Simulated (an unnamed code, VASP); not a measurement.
# AlGaP2 (P-4m2) in two plane-wave programs

Wanted: the spread between two codes on one cell, functional and k mesh. The cell is taken from a series of runs on this material, whose earlier steps may have relaxed, scaled, displaced or heated it; both programs get it as it stands.

Program: the unnamed code. Level of theory: plane waves, with VASP 6.6.1 beside it; PBEsol. Results are calculated unless marked as measured.

## 1. The structure

The structure is tetragonal, space group P-4m2 (No. 115). Conventional cell: a = 3.865 Å, b = 3.865 Å, c = 5.456 Å, α = 90.00°, β = 90.00°, γ = 90.00°. Al has 4 P at 2.36 Å nearest. Nearest to Ga lie 4 P at 2.37 Å. P has 2 Al at 2.36 Å and 2 Ga at 2.37 Å nearest. Farther neighbours are not listed.

## 2. VASP: relaxation of cell and atoms, PBEsol

The relaxed volume is the usual yardstick between codes: in a stiff, nearly cubic crystal its relative difference is about their pressure difference at one cell divided by the bulk modulus.

Lines of VASP's logs that name or quote its potential files are left out.

INCAR reads:

```
SYSTEM = AlGaP2
PREC = Accurate
ENCUT = 500
EDIFF = 1E-07
NELM = 120
ISMEAR = -1
SIGMA = 0.01
LREAL = .FALSE.
ALGO = Normal
GGA = PS
NBANDS = 19
LORBIT = 11
LWAVE = .FALSE.
LCHARG = .FALSE.
ISIF = 3
IBRION = 2
NSW = 80
EDIFFG = -0.005
LASPH = .TRUE.
GGA_COMPAT = .FALSE.
NELMIN = 4
EFERMI = MIDGAP
```

POSCAR reads:

```
AlGaP2
1.0
    3.8654920000      0.0000000000      0.0000000000
    0.0000000000      3.8654920000      0.0000000000
    0.0000000000      0.0000000000      5.4556080000
Al Ga P
1 1 2
Direct
    0.5000000000      0.5000000000      0.5000000000
    0.0000000000      0.0000000000      0.0000000000
    0.0000000000      0.5000000000      0.2503911571
    0.5000000000      0.0000000000      0.7496088429
```

KPOINTS reads:

```
Automatic mesh
0
Gamma
7 7 5
0 0 0
```

The projector-augmented-wave data sets are Al, Ga_d and P (PBE family, release 64).

Launch:

```sh
$ mpirun -np 1 vasp_std
```

Numbers of over 12 decimals in the logs are rounded to 6 here.

What it wrote:

```text
[banner, memory and clock lines left out]
running    1 mpi-ranks, on    1 nodes
 distrk:  each k-point on    1 cores,    1 groups
 distr:  one band on    1 cores,    1 groups

 POSCAR found type information on POSCAR AlGaP
 POSCAR found :  3 types and       4 ions
|                                                                             |
|               ----> ADVICE to this user running VASP <----                  |
|                                                                             |
|     You enforced a specific xc type in the INCAR file but a different       |
|     [... a line on the potential file left out ...]
|     I HOPE YOU KNOW WHAT YOU ARE DOING!                                     |
|                                                                             |

 LDA part: xc-table for (Slater+PW92), standard interpolation
 POSCAR, INCAR and KPOINTS ok, starting setup
 FFT: planning ... GRIDC
 FFT: planning ... GRID_SOFT
 FFT: planning ... GRID
 WAVECAR not read
 entering main loop
       N       E                     dE             d eps       ncg     rms          rms(c)
DAV:   1     0.135199222242E+03    0.13520E+03   -0.11702E+04  1191   0.157E+03
DAV:   2    -0.648310655702E+01   -0.14168E+03   -0.13589E+03  1220   0.329E+02
DAV:   3    -0.211190755605E+02   -0.14636E+02   -0.14374E+02  1421   0.896E+01
DAV:   4    -0.215506638409E+02   -0.43159E+00   -0.43064E+00  1462   0.152E+01
DAV:   5    -0.215600227017E+02   -0.93589E-02   -0.93550E-02  1590   0.218E+00    0.602E+00
DAV:   6    -0.209915270100E+02    0.56850E+00   -0.10267E+00  1748   0.143E+01    0.382E+00
DAV:   7    -0.209037184481E+02    0.87809E-01   -0.40317E-01  1300   0.334E+00    0.141E+00
DAV:   8    -0.208989121071E+02    0.48063E-02   -0.35470E-02  1522   0.221E+00    0.278E-01
DAV:   9    -0.208991265812E+02   -0.21447E-03   -0.25870E-03  1579   0.788E-01    0.102E-01
DAV:  10    -0.208991558977E+02   -0.29316E-04   -0.25504E-04  1384   0.116E-01    0.402E-02
DAV:  11    -0.208992134377E+02   -0.57540E-04   -0.73926E-05  1273   0.670E-02    0.128E-02
DAV:  12    -0.208992136433E+02   -0.20568E-06   -0.52963E-06  1533   0.164E-02    0.107E-02
DAV:  13    -0.208992141001E+02   -0.45676E-06   -0.10292E-06  1303   0.642E-03    0.188E-03
DAV:  14    -0.208992141062E+02   -0.60945E-08   -0.86378E-08   839   0.417E-03
   1 F= -.20899214E+02 E0= -.20899214E+02  d E =-.208992E+02
[...]
2 F= -.20899699E+02 E0= -.20899699E+02  d E =-.485098E-03
[...]
3 F= -.20899758E+02 E0= -.20899758E+02  d E =-.543553E-03
[...]
4 F= -.20899835E+02 E0= -.20899835E+02  d E =-.778281E-04
 trial-energy change:   -0.000078  1 .order   -0.000078   -0.000128   -0.000029
 step:   1.2297(harm=  1.2297)  dis= 0.00225  next Energy=   -20.899840 (dE=-0.825E-04)
 bond charge predicted
       N       E                     dE             d eps       ncg     rms          rms(c)
DAV:   1    -0.208998420481E+02   -0.64986E-05   -0.31956E-04  1335   0.141E-01    0.118E-02
DAV:   2    -0.208998406794E+02    0.13687E-05   -0.26489E-05  1558   0.544E-02    0.554E-03
DAV:   3    -0.208998400268E+02    0.65266E-06   -0.17209E-06  1752   0.140E-02    0.221E-03
DAV:   4    -0.208998398540E+02    0.17277E-06   -0.28570E-07  1097   0.412E-03    0.798E-04
DAV:   5    -0.208998397984E+02    0.55614E-07   -0.11806E-08   672   0.149E-03
   5 F= -.20899840E+02 E0= -.20899840E+02  d E =-.821395E-04
 curvature:  -0.68 expect dE=-0.868E-06 dE for cont linesearch -0.888E-10
 trial: gam= 0.01089 g(F)=  0.133E-07 g(S)=  0.127E-05 ort =-0.139E-06 (trialstep = 0.101E+01)
 search vector abs. value=  0.130E-05
 reached required accuracy - stopping structural energy minimisation
```

Parts of OUTCAR (step 2):

```text
ion  position               nearest neighbor table
   1  0.500  0.500  0.500-   3 2.36   4 2.36   4 2.36   3 2.36
   2  0.000  0.000  0.000-   3 2.37   4 2.37   3 2.37   4 2.37
   3  0.000  0.500  0.250-   1 2.36   1 2.36   2 2.37   2 2.37
   4  0.500  0.000  0.750-   1 2.36   1 2.36   2 2.37   2 2.37

  LATTYP: Found a simple tetragonal cell.
 ALAT       =     3.8654920000
 C/A-ratio  =     1.4113618654

 Subroutine GETGRP returns: Found  8 space group operations
 (whereof  8 operations were pure point group operations)

The static configuration has the point symmetry D_2d.

 Found     30 irreducible k-points:

   k-points           NKPTS =     30   k-points in BZ     NKDIM =     30   number of bands    NBANDS=     19

   dimension x,y,z NGX =    28 NGY =   28 NGZ =   40
   dimension x,y,z NGXF=    56 NGYF=   56 NGZF=   80

   ENCUT  =  500.0 eV  36.75 Ry    6.06 a.u.   7.05  7.05  9.95*2*pi/ulx,y,z

   NELECT =      26.0000    total number of electrons

 k-points in reciprocal lattice and weights: Automatic mesh
   0.00000000  0.00000000  0.00000000       0.004
   0.14285714  0.00000000  0.00000000       0.016
   0.28571429  0.00000000  0.00000000       0.016
   0.42857143  0.00000000  0.00000000       0.016
   0.14285714  0.14285714  0.00000000       0.016
   0.28571429  0.14285714  0.00000000       0.033
   0.42857143  0.14285714  0.00000000       0.033
   0.28571429  0.28571429  0.00000000       0.016
   0.42857143  0.28571429  0.00000000       0.033
[...]
0.42857143  0.28571429  0.40000000       0.065
   0.42857143  0.42857143  0.40000000       0.033

 average (electrostatic) potential at core
       1 -74.9312       2 -65.0202       3 -82.9560       4 -82.9560

 E-fermi :   5.2941

 k-point     1 :       0.0000    0.0000    0.0000
  band No.  band energies     occupation
    ...
      9       2.1232      2.00000
     10       2.1232      2.00000
     11       4.5026      2.00000
     12       4.5458      2.00000
     13       4.5458      2.00000
     14       6.0829      0.00000
     15       6.3073      0.00000
     16       7.3095      0.00000
     17       8.7137      0.00000
     18       8.7169      0.00000
    ...

 k-point     2 :       0.1429    0.0000    0.0000
  band No.  band energies     occupation
    ...
      9       1.4140      2.00000
     10       2.2587      2.00000
     11       3.3759      2.00000
     12       4.0916      2.00000
     13       4.4872      2.00000
     14       6.3733      0.00000
     15       7.3998      0.00000
     16       8.0143      0.00000
     17       8.7522      0.00000
     18       8.8709      0.00000
    ...

 k-point     3 :       0.2857    0.0000    0.0000
  band No.  band energies     occupation
    ...
      9       0.7234      2.00000
     10       1.6916      2.00000
     11       2.6432      2.00000
     12       3.0555      2.00000
     13       4.2591      2.00000
     14       6.8659      0.00000
     15       8.2054      0.00000
     16       9.1039      0.00000
     17       9.3192      0.00000
     18      10.0543      0.00000
    ...

  Total       -0.0044581     -0.0044581      0.0080896      0.0000000      0.0000000      0.0000000
  in kB       -0.0879792     -0.0879792      0.1596467      0.0000000      0.0000000      0.0000000
  external PRESSURE =      -0.0054372 kB  Pullay stress =       0.0000000 kB

  energy-cutoff  :      500.00
  volume of cell :       81.19
      direct lattice vectors                 reciprocal lattice vectors
     3.859862281  0.000000000 -0.000000000     0.259076601  0.000000000  0.000000000
     0.000000000  3.859862281  0.000000000     0.000000000  0.259076601  0.000000000
     0.000000000  0.000000000  5.449224836     0.000000000  0.000000000  0.183512340

 POSITION                                       TOTAL-FORCE (eV/Angst)
 -----------------------------------------------------------------------------------
      1.92993      1.92993      2.72461         0.000000     -0.000000      0.000000
      0.00000      3.85986      0.00000         0.000000      0.000000      0.000000
      0.00000      1.92993      1.35997         0.000000     -0.000000      0.000372
      1.92993      3.85986      4.08925        -0.000000     -0.000000     -0.000372
 -----------------------------------------------------------------------------------
    total drift:                               -0.000000      0.000000     -0.000000

  FREE ENERGIE OF THE ION-ELECTRON SYSTEM (eV)
  ---------------------------------------------------
  free  energy   TOTEN  =       -20.8998397984 eV

  energy  without entropy=      -20.8998397984  energy(sigma->0) =      -20.89983980

 reached required accuracy - stopping structural energy minimisation

 total charge
# of ion       s       p       d       tot
------------------------------------------
    1        0.397   0.389   0.000   0.786
    2        0.861   0.845  10.013  11.719
    3        1.013   1.547   0.000   2.559
    4        1.013   1.547   0.000   2.559
--------------------------------------------------
tot          3.284   4.327  10.013  17.623

[... 3 further parts left out ...]
```

The run keeps the 8 symmetry operations of its start, so it cannot find a distortion of lower symmetry.

## 3. The unnamed code: relaxation of cell and atoms, PBEsol

The unnamed code runs on its default PAW (the set named soft_2) files.

The same cell, functional, mesh and smearing now go to the unnamed code.

input.yaml reads:

```yaml
crystal:
  lattice:
    - [3.8654923, 0.0, 0.0]
    - [0.0, 3.8654923, 0.0]
    - [0.0, 0.0, 5.4556078]
  atoms:
    - { symbol: Al, position: [0.5, 0.5, 0.5] }
    - { symbol: Ga, position: [0.0, 0.0, 0.0] }
    - { symbol: P, position: [0.0, 0.5, 0.2503912] }
    - { symbol: P, position: [0.5, 0.0, 0.7496088] }
basis:
  ecutwfc: 420
  xc_grid: 2
hamiltonian:
  xc: pbesol
kpoints:
  mp_grid: { grid: [7, 7, 5] }
scf:
  occupations: { method: fermi_dirac, width: 0.01 }
  max_iter: 150
output:
  forces: true
  stress: true
relax:
  f_tol: 0.01
  max_steps: 60
  cell: {}
checkpoint:
  write: "../pbesol.run"
  compress: false
  write_wavefunctions: false
  write_every: 100000
```

Launch:

```sh
$ dft run input.yaml --threads 1 --pin off --max-ram 2355MiB --backend cpu --events-out ev --progress --plain --runs-dir out
```

What it wrote:

```text
Engine: dft, aarch64-unknown-linux-gnu
Pseudopotentials: kind: paw
Pseudopotential: Al, paw, valence charge 3, recommended cutoff 420 eV (normal), Al.paw
Pseudopotential: Ga, paw, valence charge 13, recommended cutoff 420 eV (normal), Ga.paw
Pseudopotential: P, paw, valence charge 5, recommended cutoff 420 eV (normal), P.paw
Functional definition: PBEsol
  exchange = pbesol_x
  correlation = pbesol_c
Crystal: 4 atoms, lattice volume = 81.518 Å³
Basis set: ecut = 420 eV, 1611 PW (Γ), exchange–correlation on 54×54×80 points (8 copies of the dense FFT grid, shifted against one another)
Bands: 17, of which v1, the nominal top of the filled ones, is band 13 counted from 1 (12 counted from 0)
Symmetry: 8 space group operations
Space group: P-4m2 (ITA 115), of the structure as read, at distance tolerance 4.3e-5 Å
k-points: 30 of 245 (time reversal used)
Non-local potential: Al, projectors of the file, l = 0: 2, l = 1: 2, l = 2: 1
Non-local potential: Ga, projectors of the file, l = 0: 2, l = 1: 2, l = 2: 3, l = 3: 1
Non-local potential: P, projectors of the file, l = 0: 2, l = 1: 2, l = 2: 2
PAW form: soft (Blöchl's): semilocal exchange-correlation on the pseudo side does not see the compensation charge
PAW frozen core: Al, regenerated for the run's functional, and the local potential with it (the file was generated under x = pbe(κ = 0.804, μ = 0.219515), c = pbe(β = 0.066725))
PAW frozen core: Ga, regenerated for the run's functional, and the local potential with it (the file was generated under x = pbe(κ = 0.804, μ = 0.219515), c = pbe(β = 0.066725))
PAW frozen core: P, regenerated for the run's functional, and the local potential with it (the file was generated under x = pbe(κ = 0.804, μ = 0.219515), c = pbe(β = 0.066725))
PAW one-centre angular grid: Al, 110 points (default); XC on 64 Gauss nodes
PAW one-centre angular grid: Ga, 590 points (default); XC on 64 Gauss nodes
PAW one-centre angular grid: P, 110 points (default); XC on 64 Gauss nodes
Initial density: superposition of atomic densities (neutral atoms: chi_scale 0, normalization atom), corrected by the library's trained network
Initial wavefunctions: pseudopotential atomic-orbital guess
Functional: x = pbesol(κ = 0.804, μ = 0.123457), c = pbesol(β = 0.046)
SCF iter   1: F=—  HF=-5749.782370 eV  |F-HF|=—  |Δ(HF+E_count)|=         —  Δρ=4.17e-3  dr2=2.32e-2  ethr=1.77e-3  ⟨swp⟩=7.7  Hψ=3297  notcnv=0
preconditioner: auto → none  [insulator: Δε(μ)=1.444 eV  Ē_g=12.165 eV  σ=0.010 eV  W_gap=1.00  n_scr=14 (ndim 8)  ℏωp=21.0 eV  f_vac=0.000  D(μ)=0.00/eV (n_scr^D=0)  ε∞_Penn≈4.0]
SCF iter   2: F=—  HF=-5749.773535 eV  |F-HF|=—  |Δ(HF+E_count)|=   8.84e-3  Δρ=1.32e-3  dr2=1.31e-3  ethr=8.91e-5  ⟨swp⟩=3.2  Hψ=1249  notcnv=0
SCF iter   3: F=—  HF=-5749.773409 eV  |F-HF|=—  |Δ(HF+E_count)|=   1.26e-4  Δρ=4.74e-4  dr2=2.24e-4  ethr=5.04e-6  ⟨swp⟩=2.4  Hψ=1048  notcnv=0
SCF iter   4: F=—  HF=-5749.773405 eV  |F-HF|=—  |Δ(HF+E_count)|=   3.88e-6  Δρ=2.39e-4  dr2=6.47e-5  ethr=8.63e-7  ⟨swp⟩=2.0  Hψ=1012  notcnv=0
SCF iter   5: F=—  HF=-5749.773399 eV  |F-HF|=—  |Δ(HF+E_count)|=   5.45e-6  Δρ=6.30e-5  dr2=5.28e-6  ethr=2.49e-7  ⟨swp⟩=2.0  Hψ=896  notcnv=0
SCF iter   6: F=—  HF=-5749.773399 eV  |F-HF|=—  |Δ(HF+E_count)|=   2.75e-7  Δρ=2.58e-5  dr2=4.03e-7  ethr=2.03e-8  ⟨swp⟩=2.4  Hψ=728  notcnv=0
SCF iter   7: F=-5749.773399 eV  HF=-5749.773399 eV  |F-HF|=1.03e-8  |Δ(HF+E_count)|=   1.99e-7  Δρ=4.67e-6  dr2=1.29e-8  ethr=3.85e-10  ⟨swp⟩=5.2  Hψ=1792  notcnv=0
SCF 1 converged in 7 iterations: F = -5749.773399 eV  dr2 = 1.29e-8
  greatest PAW one-centre occupation: 0.994 electrons in one spin orbital (limit 2), on the Ga atom at site 1 (counted from 0), in its partial waves of l = 2
relax step   1: F+E_penalty+E_count = -5749.77339943 eV  Δ(F+E_penalty+E_count) = +0.000e0 eV  max|allowed force component| = 5.198e-2 eV/Å  Δτ_max = 0.0000 Å  P = -0.328 GPa  Ω = 81.518 Å³  (7 SCF iters, dr2 threshold 1.00e-7 eV, accepted)
[...]
relax step   2: F+E_penalty+E_count = -5749.77394868 eV  Δ(F+E_penalty+E_count) = -5.492e-4 eV  max|allowed force component| = 8.603e-3 eV/Å  Δτ_max = 0.0031 Å  P = -0.087 GPa  Ω = 81.284 Å³  energy of the carried Pulay correction = +5.303e-5 eV  (4 SCF iters, dr2 threshold 2.78e-7 eV, accepted)
[...]
relax step   3: F+E_penalty+E_count = -5749.77399710 eV  Δ(F+E_penalty+E_count) = -4.842e-5 eV  max|allowed force component| = 9.661e-5 eV/Å  Δτ_max = 0.0007 Å  P = +0.000 GPa  Ω = 81.201 Å³  energy of the carried Pulay correction = +7.194e-5 eV  (4 SCF iters, dr2 threshold 2.18e-8 eV, accepted)
[...]
relax step   4: F+E_penalty+E_count = -5749.77393018 eV  Δ(F+E_penalty+E_count) = +6.692e-5 eV  max|allowed force component| = 6.454e-5 eV/Å  Δτ_max = 0.0000 Å  P = -0.001 GPa  Ω = 81.201 Å³  stress off target by 2.53e-3 GPa  SCF on the basis re-selected at this cell (its energy is not comparable with the rows above)  (5 SCF iters)
basis re-selected at this cell: Δ(F+E_penalty+E_count) = +6.692e-5 eV, ΔP = -0.001 GPa vs the last step (what re-selecting the basis moved, of the pressure what is left beyond the Pulay correction that the steps carried, after the strain that the cell walked since its last selection, with what the two solves' SCF thresholds leave and, on support functions, any second-order correction that the steps lacked; it is no m [...]
SCF converged after 5 iterations
Free energy (F): -5749.773930 eV
Harris-Foulkes:  -5749.773930 eV  (|F-HF|=1.09e-11)
Internal energy: -5749.773930 eV  (E = F + TS)
E sigma→0 (E₀):  -5749.773930 eV
Fermi energy:    6.727146 eV
--- Per-component energies (eV) ---
  E_band       = -64.230383
  E_kinetic    = 279.748435
  E_local      = -2585.885532  (includes V_loc(G=0)·N_el)
  E_nonlocal   = 505.178112
  E_hartree    = 1188.182715
  E_xc         = -230.144720
  E_vxc        = -208.938752  (∫ρ·V_xc dr)
  E_paw        = -3512.961961  (= ΣΔE_a)
  E_vpaw       = -430.697905  (= ΣTr[D̂ρ^β])
  E_aug_tail   = -0.000108  (compensation charges beyond the density's cutoff)
  E_ewald      = -1394.865182
  E_core_change = 0.974309  (= ΣΔE_core)
  E_smearing   = -0.000000  (= −TS)
  E_closure    = -0.000000  (closes the sum)
  Σ components = -5749.773930   (vs F -5749.773930, Δ=0.00e0)
--- Forces (eV/Å), atoms counted from 1 ---
  atom   1  Al     0.00000000     0.00000000     0.00000000
  atom   2  Ga     0.00000000     0.00000000     0.00000000
  atom   3  P     -0.00000000    -0.00000000     0.00006454
  atom   4  P     -0.00000000    -0.00000000    -0.00006454
  max |Σ_I F_I| component: 2.78e-17 eV/Å
--- Stress (GPa, compression-positive) ---
        0.000043       0.000000       0.000000
        0.000000       0.000043       0.000000
        0.000000       0.000000      -0.002531
  P = ⅓ Tr σ = -0.0008 GPa (-0.008 kbar)
--- Relaxed structure (3 steps of the walk, 3 accepted, 1 SCFs on fresh bases) ---
  F+E_penalty+E_count = -5749.77393018 eV   max|allowed force component| = 6.454e-5 eV/Å   (the final SCF, on the basis selected at the relaxed cell)
  cell:  # Å, volume = 81.2007 Å³
    - [3.859690, 0, -3.871558569007975e-19]
    - [0, 3.859690, 0]
    - [-5.464169499765055e-19, 0, 5.450729]
  atoms:
    - { symbol: Al, position: [0.500000, 0.500000, 0.500000] }
    - { symbol: Ga, position: [0, 0, 0] }
    - { symbol: P, position: [0, 0.500000, 0.249692] }
    - { symbol: P, position: [0.500000, 0, 0.750308] }
```

It took 14 s on 1 thread of Arm Neoverse V2, shared host; peak memory 0.37 GiB.

The column dr2 measures how far the density is from self-consistency, as an energy; F and HF (Harris–Foulkes) agree once it is small.

## 4. Side by side

Known differences besides the potentials themselves: the cutoff is 420 eV in the unnamed code and 500 eV in VASP; the unnamed code makes its cores anew for this functional, VASP keeps those of its PBE data sets; the unnamed code adds a Pulay correction to the stress that steers its cell, VASP none. Total energies have different zeros and are not compared.

Both answers:

```
                                         quantity  unnamed  VASP  difference
                                      volume (Å³)   81.20  81.19     +0.02 %
edge a after relaxation, in the typed setting (Å)   3.860  3.860     -0.01 %
edge c after relaxation, in the typed setting (Å)   5.451  5.449     +0.03 %
```

## 5. What came out

| Quantity | Value |
| --- | --- |
| difference in edge c after relaxation, in the typed setting (relaxation of cell and atoms, PBEsol) | 0.028 % |

**Reading.** The difference in edge c after relaxation, in the typed setting is 0.028 % (relaxation of cell and atoms, PBEsol), within the 1.2 % picked in this series as the mark of a large difference, as far as the stopping tolerances let one tell. How closely two codes agree says nothing of how well the functional describes the real material.

[Lines on the potential files, build, host, timing and source positions are cut from VASP's logs without a mark.]

[Logs are printed without paths, hosts, clocks, repeated set-up lines and the standing remarks that a program may print on its own settings, such as how far it seeks lower states.]

[Hosts, paths, dates, database ids (printed as entryN), source tags and the programs' standing remarks are cut or masked in the printed files.]

[VASP runs that did not converge can be left out without a line of their own.]
